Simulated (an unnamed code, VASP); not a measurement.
# Cross-check of Ba3Al5 (P6_3/mmc) between VASP and the unnamed code, part 2 of 2

Aim: how closely do two programs agree when they are given the same cell, functional and k mesh? The cell is taken from a series of runs on this material, whose earlier steps may have relaxed, scaled, displaced or heated it; both programs get it as it stands.

VASP 6.6.1 and the unnamed code.

So far: Starting point; VASP: relaxation of cell and atoms, PBE.

## Step 3: unnamed code: relaxation of cell and atoms, PBE

Level of this step: the unnamed code beside VASP: Kohn-Sham DFT, plane waves, PBE (unnamed code).

The unnamed code runs on its default PAW (the set named soft_2) files.

The same cell, functional, mesh and smearing now go to the unnamed code.

Contents of input.yaml:

```yaml
crystal:
  lattice:
    - [6.0752985, 0.0, 0.0]
    - [-3.0376492, 5.2613628, 0.0]
    - [0.0, 0.0, 14.8115732]
  atoms:
    - { symbol: Ba, position: [0.0, 0.0, 0.5] }
    - { symbol: Ba, position: [0.0, 0.0, 0.0] }
    - { symbol: Ba, position: [0.33333333, 0.66666667, 0.8739933] }
    - { symbol: Ba, position: [0.66666667, 0.33333333, 0.3739933] }
    - { symbol: Ba, position: [0.66666667, 0.33333333, 0.1260067] }
    - { symbol: Ba, position: [0.33333333, 0.66666667, 0.6260067] }
    - { symbol: Al, position: [0.84513622, 0.69027245, 0.75] }
    - { symbol: Al, position: [0.15486378, 0.84513622, 0.25] }
    - { symbol: Al, position: [0.69027245, 0.84513622, 0.25] }
    - { symbol: Al, position: [0.30972755, 0.15486378, 0.75] }
    - { symbol: Al, position: [0.84513622, 0.15486377, 0.75] }
    - { symbol: Al, position: [0.15486377, 0.30972755, 0.25] }
    - { symbol: Al, position: [0.33333333, 0.66666667, 0.11714932] }
    - { symbol: Al, position: [0.66666667, 0.33333333, 0.61714932] }
    - { symbol: Al, position: [0.66666667, 0.33333333, 0.88285068] }
    - { symbol: Al, position: [0.33333333, 0.66666667, 0.38285068] }
basis:
  ecutwfc: 420
  xc_grid: 2
hamiltonian:
  xc: pbe
kpoints:
  mp_grid: { grid: [8, 8, 3] }
scf:
  occupations: { method: fermi_dirac, width: 0.05 }
  max_iter: 150
output:
  forces: true
  stress: true
relax:
  f_tol: 0.01
  max_steps: 60
  cell: {}
checkpoint:
  write: "../pbe.run"
  compress: false
  write_wavefunctions: false
  write_every: 100000
```

Started as:

```
$ dft run input.yaml --threads 1 --pin off --max-ram 2355MiB --backend cpu --events-out ev --progress --plain --runs-dir out
```

Numbers of over 12 decimals in the logs are rounded to 6 here.

What it wrote:

```text
Engine: dft, x86_64-unknown-linux-gnu
Pseudopotentials: kind: paw
Pseudopotential: Ba, paw, valence charge 10, recommended cutoff 420 eV (normal), Ba.paw
Pseudopotential: Al, paw, valence charge 3, recommended cutoff 420 eV (normal), Al.paw
Functional definition: PBE
  parameter kappa = 0.804
  parameter beta = 0.066725
  exchange = pbe_x(kappa = kappa, mu = beta*pi^2/3)
  correlation = pbe_c(beta = beta)
Crystal: 16 atoms, lattice volume = 473.442 Å³
Basis set: ecut = 420 eV, 9271 PW (Γ), exchange–correlation on 90×90×200 points (8 copies of the dense FFT grid, shifted against one another)
Bands: 61, of which v1, the nominal top of the filled ones, is band 45 counted from 1 (44 counted from 0)
Symmetry: 24 space group operations
Space group: P63/mmc (ITA 194), of the structure as read, at distance tolerance 7.8e-5 Å
k-points: 20 of 192
Non-local potential: Ba, projectors of the file, l = 0: 3, l = 1: 2, l = 2: 2, l = 3: 2
Non-local potential: Al, projectors of the file, l = 0: 2, l = 1: 2, l = 2: 1
PAW form: soft (Blöchl's): semilocal exchange-correlation on the pseudo side does not see the compensation charge
PAW one-centre angular grid: Ba, 194 points (default); XC on 64 Gauss nodes
PAW one-centre angular grid: Al, 110 points (default); XC on 64 Gauss nodes
Initial density: superposition of atomic densities (neutral atoms: chi_scale 0, normalization atom), corrected by the library's trained network
Initial wavefunctions: pseudopotential atomic-orbital guess
Functional: x = pbe(κ = 0.804, μ = 0.219515), c = pbe(β = 0.066725)
SCF iter   1: F=—  HF=-41076.245444 eV  |F-HF|=—  |Δ(HF+E_count)|=         —  Δρ=1.58e-3  dr2=3.03e-2  ethr=1.77e-3  ⟨swp⟩=13.5  Hψ=8316  notcnv=0  defer=24
preconditioner: auto → Kerker (q_TF=auto, 2.069 Å⁻¹)  [metal: Δε(μ)=0.025 eV  Ē_g=9.221 eV  σ=0.050 eV  W_gap=0.12  n_scr=56 (ndim 8)  ℏωp=15.1 eV  f_vac=0.000  D(μ)=7.81/eV (n_scr^D=38)]
SCF iter   2: F=—  HF=-41076.242642 eV  |F-HF|=—  |Δ(HF+E_count)|=   2.80e-3  Δρ=9.61e-4  dr2=1.15e-2  ethr=3.37e-5  ⟨swp⟩=1.6  Hψ=1453  notcnv=0  defer=41
SCF iter   3: F=—  HF=-41076.241048 eV  |F-HF|=—  |Δ(HF+E_count)|=   1.59e-3  Δρ=1.44e-4  dr2=1.85e-4  ethr=1.28e-5  ⟨swp⟩=2.0  Hψ=1552  notcnv=0  defer=41
SCF iter   4: F=—  HF=-41076.241050 eV  |F-HF|=—  |Δ(HF+E_count)|=   1.67e-6  Δρ=4.75e-5  dr2=3.46e-5  ethr=2.06e-7  ⟨swp⟩=2.2  Hψ=1775  notcnv=0  defer=41
SCF iter   5: F=—  HF=-41076.241149 eV  |F-HF|=—  |Δ(HF+E_count)|=   9.90e-5  Δρ=1.10e-5  dr2=2.34e-6  ethr=3.84e-8  ⟨swp⟩=2.0  Hψ=1494  notcnv=0  defer=41
SCF iter   6: F=—  HF=-41076.241149 eV  |F-HF|=—  |Δ(HF+E_count)|=   1.59e-7  Δρ=3.03e-6  dr2=1.09e-7  ethr=2.60e-9  ⟨swp⟩=2.2  Hψ=1935  notcnv=0  defer=41
SCF iter   7: F=-41076.241149 eV  HF=-41076.241149 eV  |F-HF|=7.28e-10  |Δ(HF+E_count)|=   7.81e-9  Δρ=4.68e-7  dr2=2.02e-9  ethr=1.11e-10  ⟨swp⟩=4.2  Hψ=4029  notcnv=0
SCF 1 converged in 7 iterations: F = -41076.241149 eV  dr2 = 2.02e-9
  greatest PAW one-centre occupation: 0.956 electrons in one spin orbital (limit 2), on the Ba atom at site 1 (counted from 0), in its partial waves of l = 0
relax step   1: F+E_penalty+E_count = -41076.24114890 eV  Δ(F+E_penalty+E_count) = +0.000e0 eV  max|allowed force component| = 1.569e-1 eV/Å  Δτ_max = 0.0000 Å  P = -0.254 GPa  Ω = 473.442 Å³  (7 SCF iters, dr2 threshold 1.00e-7 eV, accepted)
[...]
relax step   2: F+E_penalty+E_count = -41076.25774801 eV  Δ(F+E_penalty+E_count) = -1.660e-2 eV  max|allowed force component| = 2.132e-2 eV/Å  Δτ_max = 0.0352 Å  P = -0.012 GPa  Ω = 468.232 Å³  energy of the carried Pulay correction = +7.386e-4 eV  (5 SCF iters, dr2 threshold 1.54e-6 eV, accepted)
[...]
relax step   3: F+E_penalty+E_count = -41076.25814075 eV  Δ(F+E_penalty+E_count) = -3.927e-4 eV  max|allowed force component| = 7.625e-3 eV/Å  Δτ_max = 0.0061 Å  P = +0.002 GPa  Ω = 468.049 Å³  energy of the carried Pulay correction = +7.648e-4 eV  (5 SCF iters, dr2 threshold 2.84e-8 eV, accepted)
[...]
relax step   4: F+E_penalty+E_count = -41076.25742168 eV  Δ(F+E_penalty+E_count) = +7.191e-4 eV  max|allowed force component| = 7.667e-3 eV/Å  Δτ_max = 0.0000 Å  P = -0.000 GPa  Ω = 468.049 Å³  stress off target by 1.42e-2 GPa  SCF on the basis re-selected at this cell (its energy is not comparable with the rows above)  (5 SCF iters)
basis re-selected at this cell: Δ(F+E_penalty+E_count) = +7.191e-4 eV, ΔP = -0.003 GPa vs the last step (what re-selecting the basis moved, of the pressure what is left beyond the Pulay correction that the steps carried, after the strain that the cell walked since its last selection, with what the two solves' SCF thresholds leave and, on support functions, any second-order correction that the steps lacked; it is no m [...]
SCF converged after 5 iterations
Free energy (F): -41076.257422 eV
Harris-Foulkes:  -41076.257422 eV  (|F-HF|=1.46e-11)
Internal energy: -41076.193030 eV  (E = F + TS)
E sigma→0 (E₀):  -41076.225226 eV
Entropy (-TS):   -0.064392 eV (-4.025 meV/atom)
Fermi energy:    7.287619 eV
--- Per-component energies (eV) ---
  E_band       = -273.360319
  E_kinetic    = 1224.171715
  E_local      = -1888.981618  (includes V_loc(G=0)·N_el)
  E_nonlocal   = 449.278436
  E_hartree    = 643.617732
  E_xc         = -1397.791502
  E_vxc        = -1093.198045  (∫ρ·V_xc dr)
  E_paw        = -36029.152097  (= ΣΔE_a)
  E_vpaw       = -251.866205  (= ΣTr[D̂ρ^β])
  E_aug_tail   = -0.000031  (compensation charges beyond the density's cutoff)
  E_ewald      = -4077.335665
  E_smearing   = -0.064392  (= −TS)
  E_closure    = -0.000000  (closes the sum)
  Σ components = -41076.257422   (vs F -41076.257422, Δ=0.00e0)
--- Forces (eV/Å), atoms counted from 1 ---
  atom   1  Ba     0.00000000     0.00000000     0.00000000
  atom   2  Ba     0.00000000    -0.00000000     0.00000000
  atom   3  Ba     0.00000000    -0.00000000     0.00609251
  atom   4  Ba    -0.00000000     0.00000000     0.00609251
  atom   5  Ba    -0.00000000     0.00000000    -0.00609251
  atom   6  Ba     0.00000000    -0.00000000    -0.00609251
  atom   7  Al    -0.00000000    -0.00766703    -0.00000000
  atom   8  Al     0.00663985    -0.00383352     0.00000000
  atom   9  Al    -0.00663985    -0.00383352     0.00000000
  atom  10  Al     0.00663985     0.00383352    -0.00000000
  atom  11  Al    -0.00663985     0.00383352    -0.00000000
  atom  12  Al     0.00000000     0.00766703     0.00000000
  atom  13  Al     0.00000000    -0.00000000    -0.00166679
  atom  14  Al    -0.00000000     0.00000000    -0.00166679
  atom  15  Al    -0.00000000     0.00000000     0.00166679
  atom  16  Al     0.00000000    -0.00000000     0.00166679
  max |Σ_I F_I| component: 1.19e-17 eV/Å
--- Stress (GPa, compression-positive) ---
       -0.007238      -0.000000      -0.000000
        0.000000      -0.007238       0.000000
       -0.000000       0.000000       0.014163
  P = ⅓ Tr σ = -0.0001 GPa (-0.001 kbar)
--- Relaxed structure (3 steps of the walk, 3 accepted, 1 SCFs on fresh bases) ---
  F+E_penalty+E_count = -41076.25742168 eV   max|allowed force component| = 7.667e-3 eV/Å   (the final SCF, on the basis selected at the relaxed cell)
  cell:  # Å, volume = 468.0490 Å³
    - [6.056126, -2.877641278235985e-8, 0]
    - [-3.028063, 5.244759, 0]
    - [0, 0, 14.735703]
  atoms:
    - { symbol: Ba, position: [-4.163155996539281e-17, -4.163336332003591e-17, 0.500000] }
    - { symbol: Ba, position: [-4.163155996539281e-17, -4.163336332003591e-17, 0] }
    - { symbol: Ba, position: [0.333333, 0.666667, 0.873810] }
    - { symbol: Ba, position: [0.666667, 0.333333, 0.373810] }
    - { symbol: Ba, position: [0.666667, 0.333333, 0.126190] }
    - { symbol: Ba, position: [0.333333, 0.666667, 0.626190] }
    - { symbol: Al, position: [0.845197, 0.690394, 0.750000] }
    - { symbol: Al, position: [0.154803, 0.845197, 0.250000] }
    - { symbol: Al, position: [0.690394, 0.845197, 0.250000] }
    - { symbol: Al, position: [0.309606, 0.154803, 0.750000] }
    - { symbol: Al, position: [0.845197, 0.154803, 0.750000] }
    - { symbol: Al, position: [0.154803, 0.309606, 0.250000] }
    - { symbol: Al, position: [0.333333, 0.666667, 0.114616] }
    - { symbol: Al, position: [0.666667, 0.333333, 0.614616] }
    - { symbol: Al, position: [0.666667, 0.333333, 0.885384] }
    - { symbol: Al, position: [0.333333, 0.666667, 0.385384] }
```

Elapsed: 1.8 min, on 1 thread of Intel Xeon Platinum 8488C (Sapphire Rapids), shared host; peak memory 0.97 GiB.

## Step 4: Differences

Known differences besides the potentials themselves: the cutoff is 420 eV in the unnamed code and 500 eV in VASP; the unnamed code adds a Pulay correction to the stress that steers its cell, VASP none. Total energies have different zeros and are not compared.

Compared:

| quantity | unnamed code | VASP | difference |
| --- | --- | --- | --- |
| volume (Å³) | 468.05 | 472.40 | -0.92 % |
| edge a after relaxation, in the typed setting (Å) | 6.056 | 6.080 | -0.39 % |
| edge c after relaxation, in the typed setting (Å) | 14.736 | 14.756 | -0.14 % |

## Step 5: Results

| Item | Value |
| --- | --- |
| difference in volume (relaxation of cell and atoms, PBE) | -0.92 % |

In words: The difference in volume is -0.92 % (relaxation of cell and atoms, PBE), within the 1.2 % picked in this series as the mark of a large difference, as far as the stopping tolerances let one tell. Such differences can come from data sets, numerical settings and the points named under the comparisons, not from the functional's error against experiment.

[Lines on the potential files, build, host, timing and source positions are cut from VASP's logs without a mark.]

[Logs are printed without paths, hosts, clocks, repeated set-up lines and the standing remarks that a program may print on its own settings, such as how far it seeks lower states.]

[Hosts, paths, dates, database ids (printed as entryN), source tags and the programs' standing remarks are cut or masked in the printed files.]

[VASP runs that did not converge can be left out without a line of their own.]
